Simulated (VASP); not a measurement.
# HgF2 (Fm-3m) in VASP: single point with r2SCAN

Aim: the single point of HgF2 with r2SCAN.

Everything below comes from runs of VASP 6.6.1. Logs are shortened: lines on timing, memory, paths and dates and some standing lists are left out, and cuts for length are marked.

## (1) The crystal as given

The structure is cubic, space group Fm-3m (No. 225). The conventional cell has a = 5.540 Å, b = 5.540 Å, c = 5.540 Å, α = 90.00°, β = 90.00°, γ = 90.00°. Hg (site symmetry m-3m) has 8 F at 2.40 Å as nearest neighbours. F (site symmetry -43m) has 4 Hg at 2.40 Å as nearest neighbours.

## (2) Single point, r2SCAN

Contents of POSCAR:

```
HgF2
1.0
    0.0000000000      2.7700000000      2.7700000000
    2.7700000000      0.0000000000      2.7700000000
    2.7700000000      2.7700000000      0.0000000000
Hg F
1 2
Direct
    0.0000000000      0.0000000000      0.0000000000
    0.2500000000      0.2500000000      0.2500000000
    0.7500000000      0.7500000000      0.7500000000
```

Contents of INCAR.step1:

```
SYSTEM = HgF2
ALGO     = Normal         ! electronic algorithm
EDIFF    = 1E-4           ! SCF threshold, eV
ENCUT    = 520            ! plane-wave cutoff, eV
GGA      = PE             ! functional
ISMEAR   = 0              ! smearing method
LASPH    = .TRUE.         ! aspherical terms in the spheres
LCHARG   = .FALSE.        ! write CHGCAR
LREAL    = .FALSE.        ! projectors in reciprocal space
LWAVE    = .TRUE.         ! write WAVECAR
NBANDS   = 20             ! bands
NELM     = 100            ! most SCF steps
PREC     = Accurate       ! precision mode
SIGMA    = 0.1            ! smearing width, eV
```

Contents of INCAR.step2:

```
SYSTEM = HgF2
ALGO     = Normal         ! electronic algorithm
EDIFF    = 1E-7           ! SCF threshold, eV
ENCUT    = 520            ! plane-wave cutoff, eV
ISIF     = 2              ! what is computed and relaxed
ISMEAR   = 0              ! smearing method
ISTART   = 1            
LASPH    = .TRUE.         ! aspherical terms in the spheres
LCHARG   = .TRUE.         ! write CHGCAR
LELF     = .TRUE.         ! ELF
LMIXTAU  = .TRUE.       
LREAL    = .FALSE.        ! projectors in reciprocal space
LVHAR    = .TRUE.       
LWAVE    = .FALSE.        ! write WAVECAR
METAGGA  = R2SCAN         ! meta-GGA
NBANDS   = 20             ! bands
NELM     = 100            ! most SCF steps
PREC     = Accurate       ! precision mode
SIGMA    = 0.1            ! smearing width, eV
```

Contents of KPOINTS:

```
k-points
0
G
  6 6 6
  0 0 0
```

Potentials or basis: VASP PAW PBE potentials, release 64 (Hg, F).

On the command line:

```bash
$ cat potpaw_PBE.64/Hg/POTCAR potpaw_PBE.64/F/POTCAR > POTCAR
$ cp INCAR.step1 INCAR
$ mpirun -np 1 vasp_std > vasp.out
$ cp INCAR.step2 INCAR
$ mpirun -np 1 vasp_std > vasp.out
```

OUTCAR:

```text
SYSTEM = HgF2
   EDIFF = 1E-7
   ENCUT = 520
   ISIF = 2
   ISMEAR = 0
   ISTART = 1
   LASPH = .TRUE.
   LREAL = .FALSE.
   METAGGA = R2SCAN
   NELM = 100
   PREC = Accurate

 ion  position               nearest neighbor table
   1  0.000  0.000  0.000-   2 2.40   3 2.40   3 2.40   3 2.40   3 2.40   2 2.40   2 2.40   2 2.40

   2  0.250  0.250  0.250-   1 2.40   1 2.40   1 2.40   1 2.40
   3  0.750  0.750  0.750-   1 2.40   1 2.40   1 2.40   1 2.40

  LATTYP: Found a face centered cubic cell.
 ALAT       =     5.5400000000

  Lattice vectors:

 A1 = (   0.0000000000,   2.7700000000,   2.7700000000)
 A2 = (   2.7700000000,   0.0000000000,   2.7700000000)
 A3 = (   2.7700000000,   2.7700000000,   0.0000000000)

Analysis of symmetry for initial positions (statically):
=====================================================================
 Subroutine PRICEL returns:
 Original cell was already a primitive cell.

 Routine SETGRP: Setting up the symmetry group for a
 face centered cubic supercell.

 Subroutine GETGRP returns: Found 48 space group operations
 (whereof 48 operations were pure point group operations)
 out of a pool of 48 trial point group operations.

The static configuration has the point symmetry O_h .

Analysis of symmetry for dynamics (positions and initial velocities):
=====================================================================
 Subroutine PRICEL returns:
 Original cell was already a primitive cell.

 Routine SETGRP: Setting up the symmetry group for a
 face centered cubic supercell.

 Subroutine GETGRP returns: Found 48 space group operations
 (whereof 48 operations were pure point group operations)
 out of a pool of 48 trial point group operations.

The dynamic configuration has the point symmetry O_h .

 Subroutine INISYM returns: Found 48 space group operations
 (whereof 48 operations are pure point group operations),
 and found     1 'primitive' translations

----------------------------------------------------------------------------------------

                                     Primitive cell

  volume of cell :      42.5079

  direct lattice vectors                    reciprocal lattice vectors
     0.000000000  2.770000000  2.770000000    -0.180505415  0.180505415  0.180505415
     2.770000000  0.000000000  2.770000000     0.180505415 -0.180505415  0.180505415
     2.770000000  2.770000000  0.000000000     0.180505415  0.180505415 -0.180505415

  length of vectors
     3.917371568  3.917371568  3.917371568     0.312644550  0.312644550  0.312644550

  position of ions in fractional coordinates (direct lattice)
     0.000000000  0.000000000  0.000000000
     0.250000000  0.250000000  0.250000000
     0.750000000  0.750000000  0.750000000

  ion indices of the primitive-cell ions
   primitive index   ion index
                 1           1
                 2           2
                 3           3

----------------------------------------------------------------------------------------

 KPOINTS: k-points

Automatic generation of k-mesh.
 Grid dimensions read from file:
 generate k-points for:    6    6    6

 Generating k-lattice:

  Cartesian coordinates                     Fractional coordinates (reciprocal lattice)
    -0.030084236  0.030084236  0.030084236     0.166666667  0.000000000  0.000000000
     0.030084236 -0.030084236  0.030084236     0.000000000  0.166666667  0.000000000
     0.030084236  0.030084236 -0.030084236     0.000000000  0.000000000  0.166666667

  Length of vectors
     0.052107425  0.052107425  0.052107425

  Shift w.r.t. Gamma in fractional coordinates (k-lattice)
     0.000000000  0.000000000  0.000000000

 Subroutine IBZKPT returns following result:
 ===========================================

 Found     16 irreducible k-points:

 Following reciprocal coordinates:
            Coordinates               Weight
  0.000000  0.000000  0.000000      1.000000
  0.166667  0.000000  0.000000      8.000000
  0.333333  0.000000  0.000000      8.000000
  0.500000  0.000000  0.000000      4.000000
  0.166667  0.166667  0.000000      6.000000
  0.333333  0.166667  0.000000     24.000000
[... 8 lines left out ...]
 -0.333333  0.333333  0.166667     24.000000
 -0.333333  0.500000  0.166667     12.000000
   k-points           NKPTS =     16   k-points in BZ     NKDIM =     16   number of bands    NBANDS=     20
   number of dos      NEDOS =    301   number of ions     NIONS =      3
   total plane-waves  NPLWV =  27000
   dimension x,y,z NGX =    30 NGY =   30 NGZ =   30
   dimension x,y,z NGXF=    60 NGYF=   60 NGZF=   60
   ions per type =               1   2
   NGX,Y,Z   is equivalent  to a cutoff of  12.73, 12.73, 12.73 a.u.
   NGXF,Y,Z  is equivalent  to a cutoff of  25.46, 25.46, 25.46 a.u.
 SYSTEM =  HgF2
   PREC   = accura    normal or accurate (medium, high low for compatibility)
   ISTART =      1    job   : 0-new  1-cont  2-samecut
   ICHARG =      0    charge: 1-file 2-atom 10-const
   ISPIN  =      1    spin polarized calculation?
   LNONCOLLINEAR =      F non collinear calculations
   LSORBIT =      F    spin-orbit coupling
   LASPH  =      T    aspherical Exc in radial PAW
   ENCUT  =  520.0 eV  38.22 Ry    6.18 a.u.   7.28  7.28  7.28*2*pi/ulx,y,z
   NELM   =    100;   NELMIN=  2; NELMDL=  0     # of ELM steps
   EDIFF  = 0.1E-06   stopping-criterion for ELM
   LREAL  =      F    real-space projection
   EDIFFG = 0.1E-05   stopping-criterion for IOM
   NSW    =      0    number of steps for IOM
   IBRION =     -1    ionic relax: 0-MD 1-quasi-New 2-CG
   NFREE  =      0    steps in history (QN), initial steepest desc. (CG)
   ISIF   =      2    stress and relaxation
   ISYM   =      2    0-nonsym 1-usesym 2-fastsym
   POTIM  = 0.5000    time-step for ionic-motion
   TEBEG  =    0.0;   TEEND  =   0.0 temperature during run
   PSTRESS=    0.0 pullay stress
   NELECT =      26.0000    total number of electrons
   NUPDOWN=      -1.0000    fix difference up-down
   EMIN   =  10.00;   EMAX   =-10.00  energy-range for DOS
   EFERMI =   0.00;   METHOD = LEGACY
   ISMEAR =     0;   SIGMA  =   0.10  broadening in eV -4-tet -1-fermi 0-gaus
   EFERMI_NEDOS =   21; number of points for ismear=-14 and -15
   IALGO  =     38    algorithm
   IMIX   =      4    mixing-type and parameters
     AMIX     =   0.40;   BMIX     =  1.00
     AMIX_MAG =   1.60;   BMIX_MAG =  1.00
  volume/ion in A,a.u.               =      14.17        95.62
  Fermi-wavevector in a.u.,A,eV,Ry     =   1.389663  2.626082 26.275073  1.931163
  Thomas-Fermi vector in A             =   2.513672
   LORBIT       =      0    0 simple, 1 ext, 2 COOP (PROOUT), +10 PAW based schemes
   METAGGA = R2SCAN    functional components
   LHFCALC =     F    Hartree Fock is set to
   AEXX    =    0.0000 exact exchange contribution
   IVDW    =     0    specifies the selected vdW correction
   LEPSILON=     F    determine dielectric tensor
   LRPA    =     F    only Hartree local field effects (RPA)
 non-spin polarized calculation
 Gauss-broadening in eV      SIGMA  =   0.10
  energy-cutoff  :      520.00
  volume of cell :       42.51
 maximum number of plane-waves:      1167
 NGX is ok and might be reduce to    30
   NGX = 15   NGY = 15   NGZ = 15

 number of electron      26.0000000 magnetization

 Free energy of the ion-electron system (eV)
  ---------------------------------------------------
  ext. energy  EPLUGINS =         0.00000000
  ---------------------------------------------------
  free energy    TOTEN  =       -60.31894750 eV

  energy without entropy =      -60.31894750  energy(sigma->0) =      -60.31894750

 E-fermi :  -0.9351     XC(G=0): -10.8569

 val. band max:       -1.4654694765   @ k =   0.0000   0.0000   0.0000
 cond. band min:      -0.0294519199   @ k =   0.0000   0.0000   0.0000
 fundamental gap:      1.4360175566
 Fermi energy:        -0.9351487357

 k-point     1 :       0.0000    0.0000    0.0000
  band No.  band energies     occupation
      1     -23.7185      2.00000
      2     -22.8330      2.00000
      3      -6.6680      2.00000
      4      -6.6680      2.00000
      5      -6.6680      2.00000
      6      -4.7583      2.00000
[... 12 lines left out ...]
     19      19.2885      0.00000
     20      19.2885      0.00000

 k-point     2 :       0.1667    0.0000    0.0000
  band No.  band energies     occupation
      1     -23.6460      2.00000
      2     -22.8952      2.00000
      3      -6.5447      2.00000
      4      -6.5447      2.00000
      5      -6.3372      2.00000
      6      -4.8323      2.00000
[... 12 lines left out ...]
     19      18.3641      0.00000
     20      18.3641      0.00000

 k-point     3 :       0.3333    0.0000    0.0000
  band No.  band energies     occupation
      1     -23.4665      2.00000
      2     -23.0479      2.00000
      3      -6.3092      2.00000
      4      -6.3092      2.00000
      5      -5.4569      2.00000
      6      -4.8305      2.00000
[... 12 lines left out ...]
     19      17.3817      0.00000
     20      17.3817      0.00000

 k-point     4 :       0.5000    0.0000    0.0000
  band No.  band energies     occupation
      1     -23.2856      2.00000
      2     -23.2144      2.00000
      3      -6.2146      2.00000
      4      -6.2146      2.00000
      5      -5.0081      2.00000
      6      -4.6621      2.00000
[... 12 lines left out ...]
     19      17.0413      0.00000
     20      17.0413      0.00000

 k-point     5 :       0.1667    0.1667    0.0000
  band No.  band energies     occupation
      1     -23.6246      2.00000
      2     -22.9110      2.00000
      3      -6.4909      2.00000
      4      -6.4909      2.00000
      5      -6.2287      2.00000
      6      -5.1554      2.00000
[... 12 lines left out ...]
     19      18.1555      0.00000
     20      19.3707      0.00000
[... 169 lines left out ...]
      6      -4.7046      2.00000
[... 12 lines left out ...]
     19      18.5319      0.00000
     20      19.7459      0.00000

 k-point    14 :       0.5000    0.3333    0.1667
  band No.  band energies     occupation
      1     -23.3701      2.00000
      2     -23.1165      2.00000
      3      -6.1578      2.00000
      4      -5.8838      2.00000
      5      -5.8250      2.00000
      6      -4.9879      2.00000
[... 12 lines left out ...]
     19      18.0486      0.00000
     20      20.1286      0.00000

 k-point    15 :      -0.3333    0.3333    0.1667
  band No.  band energies     occupation
      1     -23.2455      2.00000
      2     -23.2276      2.00000
      3      -6.0872      2.00000
      4      -5.9171      2.00000
      5      -5.6236      2.00000
      6      -5.0859      2.00000
[... 12 lines left out ...]
     19      17.6069      0.00000
     20      20.2171      0.00000

 k-point    16 :      -0.3333    0.5000    0.1667
  band No.  band energies     occupation
      1     -23.2812      2.00000
      2     -23.1822      2.00000
      3      -6.4311      2.00000
      4      -5.5767      2.00000
      5      -5.3075      2.00000
      6      -5.2704      2.00000
[... 12 lines left out ...]
     19      18.7737      0.00000
     20      19.4300      0.00000

------------------------ aborting loop because EDIFF is reached ----------------------------------------

  FORCE on cell =-STRESS in cart. coord.  units (eV):
  Direction    XX          YY          ZZ          XY          YZ          ZX
  --------------------------------------------------------------------------------------
  -------------------------------------------------------------------------------------
  Total        0.3526251      0.3526251      0.3526251      0.0000000      0.0000000      0.0000000
  in kB       13.2909052     13.2909052     13.2909052      0.0000000      0.0000000      0.0000000
  external PRESSURE =      13.2909052 kB  Pullay stress =       0.0000000 kB

 VOLUME and BASIS-vectors are now :
 -----------------------------------------------------------------------------
  energy-cutoff  :      520.00
  volume of cell :       42.51
      direct lattice vectors                 reciprocal lattice vectors
     0.000000000  2.770000000  2.770000000    -0.180505415  0.180505415  0.180505415
     2.770000000  0.000000000  2.770000000     0.180505415 -0.180505415  0.180505415
     2.770000000  2.770000000  0.000000000     0.180505415  0.180505415 -0.180505415

 POSITION                                       TOTAL-FORCE (eV/Angst)
 -----------------------------------------------------------------------------------
      0.00000      0.00000      0.00000         0.000000     -0.000000      0.000000
      1.38500      1.38500      1.38500        -0.000000     -0.000000     -0.000000
      4.15500      4.15500      4.15500         0.000000      0.000000      0.000000
 -----------------------------------------------------------------------------------
    total drift:                                0.000000     -0.000000      0.000000

  FREE ENERGIE OF THE ION-ELECTRON SYSTEM (eV)
  ---------------------------------------------------
  free  energy   TOTEN  =       -60.3189475044 eV

  energy  without entropy=      -60.3189475044  energy(sigma->0) =      -60.31894750
```

Run time: 70 s. Hardware: 1 thread of Intel Xeon Platinum 8488C (Sapphire Rapids), shared host; peak memory 0.18 GiB.

What came out:

| Property | Result |
| --- | --- |
| Free energy | -60.3189 eV |
| Pressure | 1.3 GPa |
| Band gap on the k mesh | 1.44 eV, direct |

Caveat: the PAW data sets were made with another functional, which shifts forces and pressure a little; spin-orbit coupling is left out, which moves the levels of the heavy elements.
